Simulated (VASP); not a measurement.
# CdCu2GeSe4: the band gap up a ladder of functionals, part 2 of 2

Aim: compute the gap of CdCu2GeSe4 from the cheapest level upwards and hold each value against experiment. The start is a cell from a database of measured crystal structures.

VASP 6.6.1, plane waves and PAW; the level of theory is named at each step.

So far, least gap on mesh and path (eV): step 4 (bands, level r2SCAN, k 4×4×4) 0.244; step 5 (bands, level TB-mBJ, k 4×4×4) 0.632.

## (6) Bands with SCAN, k 4×4×4

This step: SCAN; plane waves and PAW (Cd, Cu, Ge_d, Se) (VASP 6.6.1).

SCAN adds the kinetic-energy density; it is numerically more delicate than r2SCAN.

Contents of INCAR:

```
SYSTEM = CdCu2GeSe4
PREC = Accurate
ENCUT = 410
EDIFF = 1E-06
NELM = 100
ISMEAR = 0
SIGMA = 0.02
LREAL = .FALSE.
ALGO = Normal
METAGGA = SCAN
LASPH = .TRUE.
NBANDS = 56
LORBIT = 11
LWAVE = .FALSE.
LCHARG = .FALSE.
KPAR = 8
```

Contents of POSCAR:

```
CdCu2GeSe4
1.0
   -2.8741000000      2.8741000000      5.5266500000
    2.8741000000     -2.8741000000      5.5266500000
    2.8741000000      2.8741000000     -5.5266500000
Cd Cu Ge Se
1 2 1 4
Direct
    0.0000000000      0.0000000000      0.0000000000
    0.2500000000      0.7500000000      0.5000000000
    0.7500000000      0.2500000000      0.5000000000
    0.5000000000      0.5000000000      0.0000000000
    0.4042000000      0.4042000000      0.5410000000
    0.5958000000      0.1368000000      0.0000000000
    0.8632000000      0.8632000000      0.4590000000
    0.1368000000      0.5958000000      0.0000000000
```

Contents of KPOINTS:

```
Automatic mesh
0
Gamma
4 4 4
0 0 0
```

Contents of KPOINTS_OPT:

```
Line mode
12
Line-mode
Reciprocal
  0.00000000   0.00000000   0.00000000 GAMMA
  0.00000000   0.00000000   0.50000000 X

  0.00000000   0.00000000   0.50000000 X
 -0.13522277   0.13522277   0.50000000 Y

 -0.13522277   0.13522277   0.50000000 Y
 -0.31761139   0.31761139   0.31761139 S

 -0.31761139   0.31761139   0.31761139 S
  0.00000000   0.00000000   0.00000000 GAMMA

  0.00000000   0.00000000   0.00000000 GAMMA
  0.50000000   0.50000000  -0.50000000 Z

  0.50000000   0.50000000  -0.50000000 Z
  0.31761139   0.68238861  -0.31761139 S1

  0.31761139   0.68238861  -0.31761139 S1
  0.00000000   0.50000000   0.00000000 N

  0.00000000   0.50000000   0.00000000 N
  0.25000000   0.25000000   0.25000000 P

  0.25000000   0.25000000   0.25000000 P
  0.50000000   0.50000000  -0.13522277 Y1

  0.50000000   0.50000000  -0.13522277 Y1
  0.50000000   0.50000000  -0.50000000 Z

  0.00000000   0.00000000   0.50000000 X
  0.25000000   0.25000000   0.25000000 P
```

PAW data sets: Cd, Cu, Ge_d and Se (PBE family, release 64).

The run is started by

```console
mpirun -np 8 vasp_std
```

It took 12 min on 8 MPI ranks of AMD EPYC 7R43, shared host; peak memory 3.5 GiB.

Electronic bands along the path, in eV, zero at the valence-band top; v1 is the highest filled band, c1 the lowest empty one:

| point | v4 | v3 | v2 | v1 | c1 | c2 | c3 | c4 |
| --- | --- | --- | --- | --- | --- | --- | --- | --- |
| Γ | -1.62 | -0.01 | 0.00 | 0.00 | 0.12 | 1.98 | 3.13 | 3.31 |
| 0.45 of the way | -1.23 | -1.04 | -0.72 | -0.16 | 1.27 | 2.61 | 3.08 | 3.50 |
| X | -1.18 | -0.57 | -0.38 | -0.34 | 0.65 | 2.20 | 2.58 | 4.12 |
| 0.45 of the way | -1.20 | -0.63 | -0.41 | -0.40 | 0.75 | 2.32 | 2.62 | 4.12 |
| Y | -1.22 | -0.84 | -0.61 | -0.45 | 1.03 | 2.62 | 2.75 | 4.01 |
| 0.45 of the way | -1.21 | -1.12 | -0.79 | -0.51 | 1.49 | 2.79 | 2.89 | 3.39 |
| S | -1.31 | -1.29 | -0.88 | -0.49 | 1.70 | 2.57 | 3.19 | 3.32 |
| 0.45 of the way | -1.16 | -1.06 | -0.73 | -0.56 | 1.59 | 2.75 | 3.27 | 3.64 |
| Γ | -1.62 | -0.01 | 0.00 | 0.00 | 0.12 | 1.98 | 3.13 | 3.31 |
| 0.45 of the way | -1.48 | -0.97 | -0.33 | -0.33 | 1.34 | 2.11 | 2.67 | 3.12 |
| Z | -1.37 | -1.26 | -0.73 | -0.73 | 1.62 | 2.29 | 2.29 | 2.52 |
| 0.55 of the way | -1.34 | -1.20 | -0.93 | -0.57 | 1.69 | 2.39 | 2.66 | 2.90 |
| S1 | -1.31 | -1.29 | -0.88 | -0.49 | 1.70 | 2.57 | 3.19 | 3.32 |
| 0.55 of the way | -1.30 | -1.14 | -0.92 | -0.54 | 1.70 | 2.86 | 3.23 | 3.58 |
| N | -1.28 | -1.03 | -0.82 | -0.76 | 1.74 | 3.12 | 3.28 | 3.70 |
| 0.45 of the way | -0.94 | -0.87 | -0.81 | -0.67 | 1.37 | 2.58 | 3.41 | 3.56 |
| P | -0.86 | -0.86 | -0.56 | -0.39 | 1.06 | 1.82 | 3.50 | 3.50 |
| 0.45 of the way | -1.11 | -0.62 | -0.56 | -0.40 | 0.89 | 2.13 | 2.94 | 3.97 |
| Y1 | -1.22 | -0.84 | -0.61 | -0.45 | 1.03 | 2.62 | 2.75 | 4.01 |
| 0.45 of the way | -1.38 | -1.13 | -0.88 | -0.58 | 1.65 | 2.56 | 2.65 | 2.99 |
| Z | -1.37 | -1.26 | -0.73 | -0.73 | 1.62 | 2.29 | 2.29 | 2.52 |
| jump to X | -1.18 | -0.57 | -0.38 | -0.34 | 0.65 | 2.20 | 2.58 | 4.12 |
| 0.55 of the way | -1.09 | -0.56 | -0.55 | -0.38 | 0.86 | 2.01 | 2.91 | 3.99 |
| P | -0.86 | -0.86 | -0.56 | -0.39 | 1.06 | 1.82 | 3.50 | 3.50 |

Of the projections kept (Cd, Cu, Ge, Se), the largest for each band there; the rest of the weight can lie on other orbitals:

| point | v4 | v3 | v2 | v1 | c1 | c2 | c3 | c4 |
| --- | --- | --- | --- | --- | --- | --- | --- | --- |
| Γ | Cu 0.92 | Cu 0.54 | Cu 0.59 | Cu 0.59 | Se 0.49 | Ge 0.33 | Se 0.50 | Se 0.46 |
| X | Cu 0.74 | Cu 0.72 | Cu 0.68 | Cu 0.62 | Se 0.47 | Se 0.43 | Cu 0.42 | Ge 0.44 |
| Y | Cu 0.74 | Cu 0.78 | Cu 0.64 | Cu 0.70 | Se 0.51 | Se 0.47 | Se 0.36 | Se 0.43 |
| S | Cu 0.88 | Cu 0.81 | Cu 0.68 | Cu 0.67 | Se 0.54 | Se 0.42 | Se 0.39 | Se 0.49 |
| Γ | Cu 0.92 | Cu 0.54 | Cu 0.59 | Cu 0.59 | Se 0.49 | Ge 0.33 | Se 0.50 | Se 0.46 |
| Z | Cu 0.87 | Cu 0.83 | Cu 0.74 | Cu 0.74 | Se 0.46 | Se 0.36 | Se 0.36 | Se 0.37 |

The gap is 0.12 eV, direct at Γ. LDA gave none; this run took 3.8 times the core time. The direct gap lies -1.08 eV from the measured 1.20 eV.

## (7) Starting orbitals for the hybrid

This step: PBEsol; plane waves and PAW (Cd, Cu, Ge_d, Se) (VASP 6.6.1).

A hybrid converges badly from random orbitals, so a cheap semilocal run writes a WAVECAR on the same mesh first.

Contents of INCAR:

```
SYSTEM = CdCu2GeSe4
PREC = Accurate
ENCUT = 410
EDIFF = 1E-05
NELM = 100
ISMEAR = 0
SIGMA = 0.02
LREAL = .FALSE.
ALGO = Normal
GGA = PS
NBANDS = 44
LASPH = .TRUE.
LORBIT = 11
LWAVE = .TRUE.
LCHARG = .FALSE.
KPAR = 8
```

POSCAR is that of step 6.

KPOINTS is that of step 6.

The run is started by

```console
mpirun -np 8 vasp_std
```

Run time: 30 s. Hardware: 8 MPI ranks; peak memory 2.8 GiB; 3.8 min of CPU time.

This step gave:

```yaml
scf_cycles: 14
bands: 44
free_energy_toten: -32.65 eV
fermi_energy: 3.381 eV
pressure: -0.2967 GPa
metallic: yes
```

Force by atom:

| atom | x (eV/Å) | y (eV/Å) | z (eV/Å) | size |
| --- | --- | --- | --- | --- |
| Cd1 | 0.000 | 0.000 | 0.000 | 0.000 |
| Cu2 | 0.000 | 0.000 | 0.000 | 0.000 |
| Cu3 | 0.000 | 0.000 | 0.000 | 0.000 |
| Ge4 | 0.000 | 0.000 | 0.000 | 0.000 |
| Se5 | -0.186 | -0.186 | 0.374 | 0.457 |
| Se6 | -0.186 | 0.186 | -0.374 | 0.457 |
| Se7 | 0.186 | 0.186 | 0.374 | 0.457 |
| Se8 | 0.186 | -0.186 | -0.374 | 0.457 |

The run ends at a pressure of -0.30 GPa, with forces up to 0.46 eV/Å.

## (8) Bands with HSE06, k 4×4×4

This step: HSE06; plane waves and PAW (Cd, Cu, Ge_d, Se) (VASP 6.6.1).

HSE06 mixes in a quarter of exact exchange at short range, at far higher cost; in semiconductors this cures much of the gap error, while metals seldom gain.

Contents of INCAR:

```
SYSTEM = CdCu2GeSe4
PREC = Accurate
ENCUT = 410
EDIFF = 1E-06
NELM = 100
ISMEAR = 0
SIGMA = 0.02
LREAL = .FALSE.
ALGO = Normal
LHFCALC = .TRUE.
AEXX = 0.25
GGA = PE
HFSCREEN = 0.2
LASPH = .TRUE.
NBANDS = 44
PRECFOCK = Fast
LORBIT = 11
LWAVE = .FALSE.
LCHARG = .FALSE.
KPAR = 8
```

POSCAR is that of step 7.

KPOINTS is that of step 7.

Edit KPOINTS_OPT of step 6 so:

```diff
@@ -1,3 +1,3 @@
 Line mode
-12
+6
 Line-mode
```

The WAVECAR or CHGCAR of an earlier step is read.

The run is started by

```console
mpirun -np 8 vasp_std
```

Run time: 81 min. Hardware: 8 MPI ranks.

The run was cut off at its time limit.

More ranks or a longer limit would be the way on.

## (9) Bands with HSE03, k 4×4×4

This step: HSE03; plane waves and PAW (Cd, Cu, Ge_d, Se) (VASP 6.6.1).

HSE03, as typed here, screens exact exchange more strongly than HSE06 (HFSCREEN 0.3 against 0.2).

Edit INCAR of step 8 so:

```diff
@@ -12,3 +12,3 @@
 GGA = PE
-HFSCREEN = 0.2
+HFSCREEN = 0.3
 LASPH = .TRUE.
```

POSCAR is that of step 8.

KPOINTS is that of step 8.

KPOINTS_OPT is that of step 8.

The run is started by

```console
mpirun -np 8 vasp_std
```

The job ended after 81 min (8 MPI ranks).

The run was cut off at its time limit.

More ranks or a longer limit would be the way on.

## (10) Bands with PBEsol + SOC

This step: PBEsol, spin-orbit coupling; plane waves and PAW (Cd, Cu, Ge_d, Se) (VASP 6.6.1).

Spin-orbit coupling needs spinors and the noncollinear program, where each band holds one electron.

Contents of INCAR:

```
SYSTEM = CdCu2GeSe4
PREC = Accurate
ENCUT = 410
EDIFF = 1E-06
NELM = 100
ISMEAR = 0
SIGMA = 0.02
LREAL = .FALSE.
ALGO = Normal
GGA = PS
LNONCOLLINEAR = .TRUE.
MAGMOM = 0 0 0 0 0 0 0 0 0 0 0 0 0 0 0 0 0 0 0 0 0 0 0 0
NBANDS = 88
GGA_COMPAT = .FALSE.
LASPH = .TRUE.
LSORBIT = .TRUE.
LMAXMIX = 4
LORBIT = 11
LWAVE = .FALSE.
LCHARG = .FALSE.
KPAR = 8
```

POSCAR is that of step 9.

Contents of KPOINTS:

```
Automatic mesh
0
Gamma
5 5 5
0 0 0
```

Edit KPOINTS_OPT of step 9 so:

```diff
@@ -1,3 +1,3 @@
 Line mode
-6
+12
 Line-mode
```

The run is started by

```console
mpirun -np 8 vasp_ncl
```

Wall time 13 min (8 MPI ranks); peak memory 8.5 GiB; 1.7 h of CPU time.

Electronic bands along the path, in eV, zero at the Fermi level; # counts the bands kept:

| point | #49 | #50 | #51 | #52 | #53 | #54 | #55 | #56 |
| --- | --- | --- | --- | --- | --- | --- | --- | --- |
| Γ | -0.16 | -0.16 | 0.00 | 0.00 | 0.00 | 0.00 | 1.66 | 1.66 |
| 0.45 of the way | -0.80 | -0.77 | -0.22 | -0.20 | 1.07 | 1.09 | 2.28 | 2.31 |
| X | -0.43 | -0.43 | -0.38 | -0.38 | 0.41 | 0.41 | 1.89 | 1.89 |
| 0.45 of the way | -0.48 | -0.45 | -0.45 | -0.45 | 0.50 | 0.54 | 1.99 | 2.03 |
| Y | -0.70 | -0.66 | -0.50 | -0.50 | 0.79 | 0.85 | 2.26 | 2.35 |
| 0.45 of the way | -0.87 | -0.86 | -0.59 | -0.54 | 1.26 | 1.32 | 2.46 | 2.49 |
| S | -0.95 | -0.95 | -0.56 | -0.51 | 1.47 | 1.53 | 2.25 | 2.25 |
| 0.45 of the way | -0.80 | -0.79 | -0.62 | -0.61 | 1.40 | 1.40 | 2.39 | 2.43 |
| Γ | -0.16 | -0.16 | 0.00 | 0.00 | 0.00 | 0.00 | 1.66 | 1.66 |
| 0.45 of the way | -0.42 | -0.42 | -0.37 | -0.37 | 1.14 | 1.14 | 1.82 | 1.82 |
| Z | -0.82 | -0.82 | -0.77 | -0.77 | 1.39 | 1.39 | 1.95 | 1.95 |
| 0.55 of the way | -1.02 | -1.00 | -0.64 | -0.60 | 1.46 | 1.48 | 2.07 | 2.08 |
| S1 | -0.95 | -0.95 | -0.56 | -0.51 | 1.47 | 1.53 | 2.25 | 2.25 |
| 0.55 of the way | -0.99 | -0.98 | -0.60 | -0.56 | 1.48 | 1.52 | 2.52 | 2.56 |
| N | -0.90 | -0.90 | -0.80 | -0.80 | 1.55 | 1.55 | 2.81 | 2.81 |
| 0.45 of the way | -0.87 | -0.85 | -0.74 | -0.73 | 1.16 | 1.19 | 2.24 | 2.25 |
| P | -0.62 | -0.62 | -0.44 | -0.44 | 0.88 | 0.88 | 1.48 | 1.48 |
| 0.45 of the way | -0.62 | -0.61 | -0.45 | -0.45 | 0.66 | 0.68 | 1.80 | 1.83 |
| Y1 | -0.70 | -0.66 | -0.50 | -0.50 | 0.79 | 0.85 | 2.26 | 2.35 |
| 0.45 of the way | -0.97 | -0.94 | -0.64 | -0.63 | 1.43 | 1.47 | 2.23 | 2.24 |
| Z | -0.82 | -0.82 | -0.77 | -0.77 | 1.39 | 1.39 | 1.95 | 1.95 |
| jump to X | -0.43 | -0.43 | -0.38 | -0.38 | 0.41 | 0.41 | 1.89 | 1.89 |
| 0.55 of the way | -0.60 | -0.60 | -0.43 | -0.43 | 0.64 | 0.64 | 1.70 | 1.70 |
| P | -0.62 | -0.62 | -0.44 | -0.44 | 0.88 | 0.88 | 1.48 | 1.48 |

Of the projections kept (Cd, Cu, Ge, Se), the largest for each band there; the rest of the weight can lie on other orbitals:

| point | #49 | #50 | #51 | #52 | #53 | #54 | #55 | #56 |
| --- | --- | --- | --- | --- | --- | --- | --- | --- |
| Γ | Cu 0.59 | Cu 0.59 | Cu 0.51 | Cu 0.51 | Cu 0.53 | Cu 0.53 | Ge 0.31 | Ge 0.31 |
| X | Cu 0.66 | Cu 0.66 | Cu 0.58 | Cu 0.58 | Se 0.46 | Se 0.46 | Se 0.45 | Se 0.45 |
| Y | Cu 0.60 | Cu 0.59 | Cu 0.68 | Cu 0.67 | Se 0.51 | Se 0.51 | Se 0.46 | Se 0.50 |
| S | Cu 0.65 | Cu 0.65 | Cu 0.62 | Cu 0.65 | Se 0.54 | Se 0.54 | Se 0.43 | Se 0.44 |
| Γ | Cu 0.59 | Cu 0.59 | Cu 0.51 | Cu 0.51 | Cu 0.53 | Cu 0.53 | Ge 0.31 | Ge 0.31 |
| Z | Cu 0.71 | Cu 0.71 | Cu 0.74 | Cu 0.74 | Se 0.45 | Se 0.45 | Se 0.36 | Se 0.36 |

There is no gap at this level: valence and conduction bands touch or overlap by little. Experiment finds 1.20 eV for the direct gap.

## (11) The ladder as a table

This step: ladder of functionals on one cell; plane waves and PAW (VASP 6.6.1).

This step runs nothing: it gathers the runs above.

A gap of 0 means none; cost is the wall time of each run, as given at its step, times its ranks, without the set-up around it. Results by level, by row:

| level | gap (eV) | least direct gap (eV) | pressure (GPa) | cost (core minutes) |
| --- | --- | --- | --- | --- |
| LDA | 0 | - | -2.3 | 25.5 |
| PBEsol | 0 | - | -0.32 | 27.2 |
| r2SCAN | 0.244 | 0.244 | 0.71 | 92.1 |
| TB-mBJ | 0.632 | 0.632 | - | 45.2 |
| SCAN | 0.12 | 0.12 | 0.3 | 96.7 |
| PBEsol + SOC | 0 | - | -0.31 | 102 |

## (12) Results

* gap, LDA: none
* gap, PBEsol: none
* gap, r2SCAN: 0.244 eV
* gap, TB-mBJ: 0.632 eV
* gap, SCAN: 0.120 eV
* gap, PBEsol + SOC: none

What this shows: For CdCu2GeSe4, without spin-orbit coupling, the functional decides between no gap (LDA) and 0.632 eV (TB-mBJ), while across these levels the cost spans a factor of 3.8. No level that was run brings the direct gap within 0.15 eV of experiment (a bound picked here). The measured gap holds spin-orbit coupling, which only the runs so named include; it raises a p-like valence top, so a match without it is partly luck. LDA, PBEsol and PBEsol + SOC give no gap, while the others do. A closed gap counts as 0 beside experiment, though overlapping or inverted bands miss by more. All levels use one geometry, and one mesh but for spin-orbit runs, kept coarse to afford the hybrids, so no gap here is fully converged. Costs come from a shared host. Not obtained: HSE06, because the run hit its time limit. Not obtained: HSE03, because the run hit its time limit. These are single-particle gaps of a static lattice, without excitons or temperature.

Calculation against experiment:

```
                  quantity  measured              LDA           PBEsol           r2SCAN           TB-mBJ             SCAN  PBEsol + spin-orbit
band gap (direct gap) (eV)       1.2  0.00 (-1.20 eV)  0.00 (-1.20 eV)  0.24 (-0.96 eV)  0.63 (-0.57 eV)  0.12 (-1.08 eV)      0.00 (-1.20 eV)
```

Measured values from arxiv:1311.6753 (2013).

Verdict: For the band gap, of the levels listed nearest comes TB-mBJ (-0.57 eV, a clear miss) and farthest LDA (-1.20 eV, a clear miss). Local and semilocal functionals usually give gaps below the measured ones. An optical gap can lie under the band gap by the exciton's binding. Zero-point and thermal motion shift the measured gap. No cell relaxation is part of this session.

[Lines on the potential files, build, host, timing and source positions are cut from VASP's logs without a mark.]

[Logs are printed without paths, hosts, clocks, repeated set-up lines and the standing remarks that a program may print on its own settings, such as how far it seeks lower states.]

[Hosts, paths, dates, database ids (printed as entryN), source tags and the programs' standing remarks are cut or masked in the printed files.]

[A measured line is paired with the nearest computed mode of its activity, which favours agreement.]

[In band tables of VASP the shares of atoms and orbitals are scaled to a sum of 1 inside the atoms' spheres.]
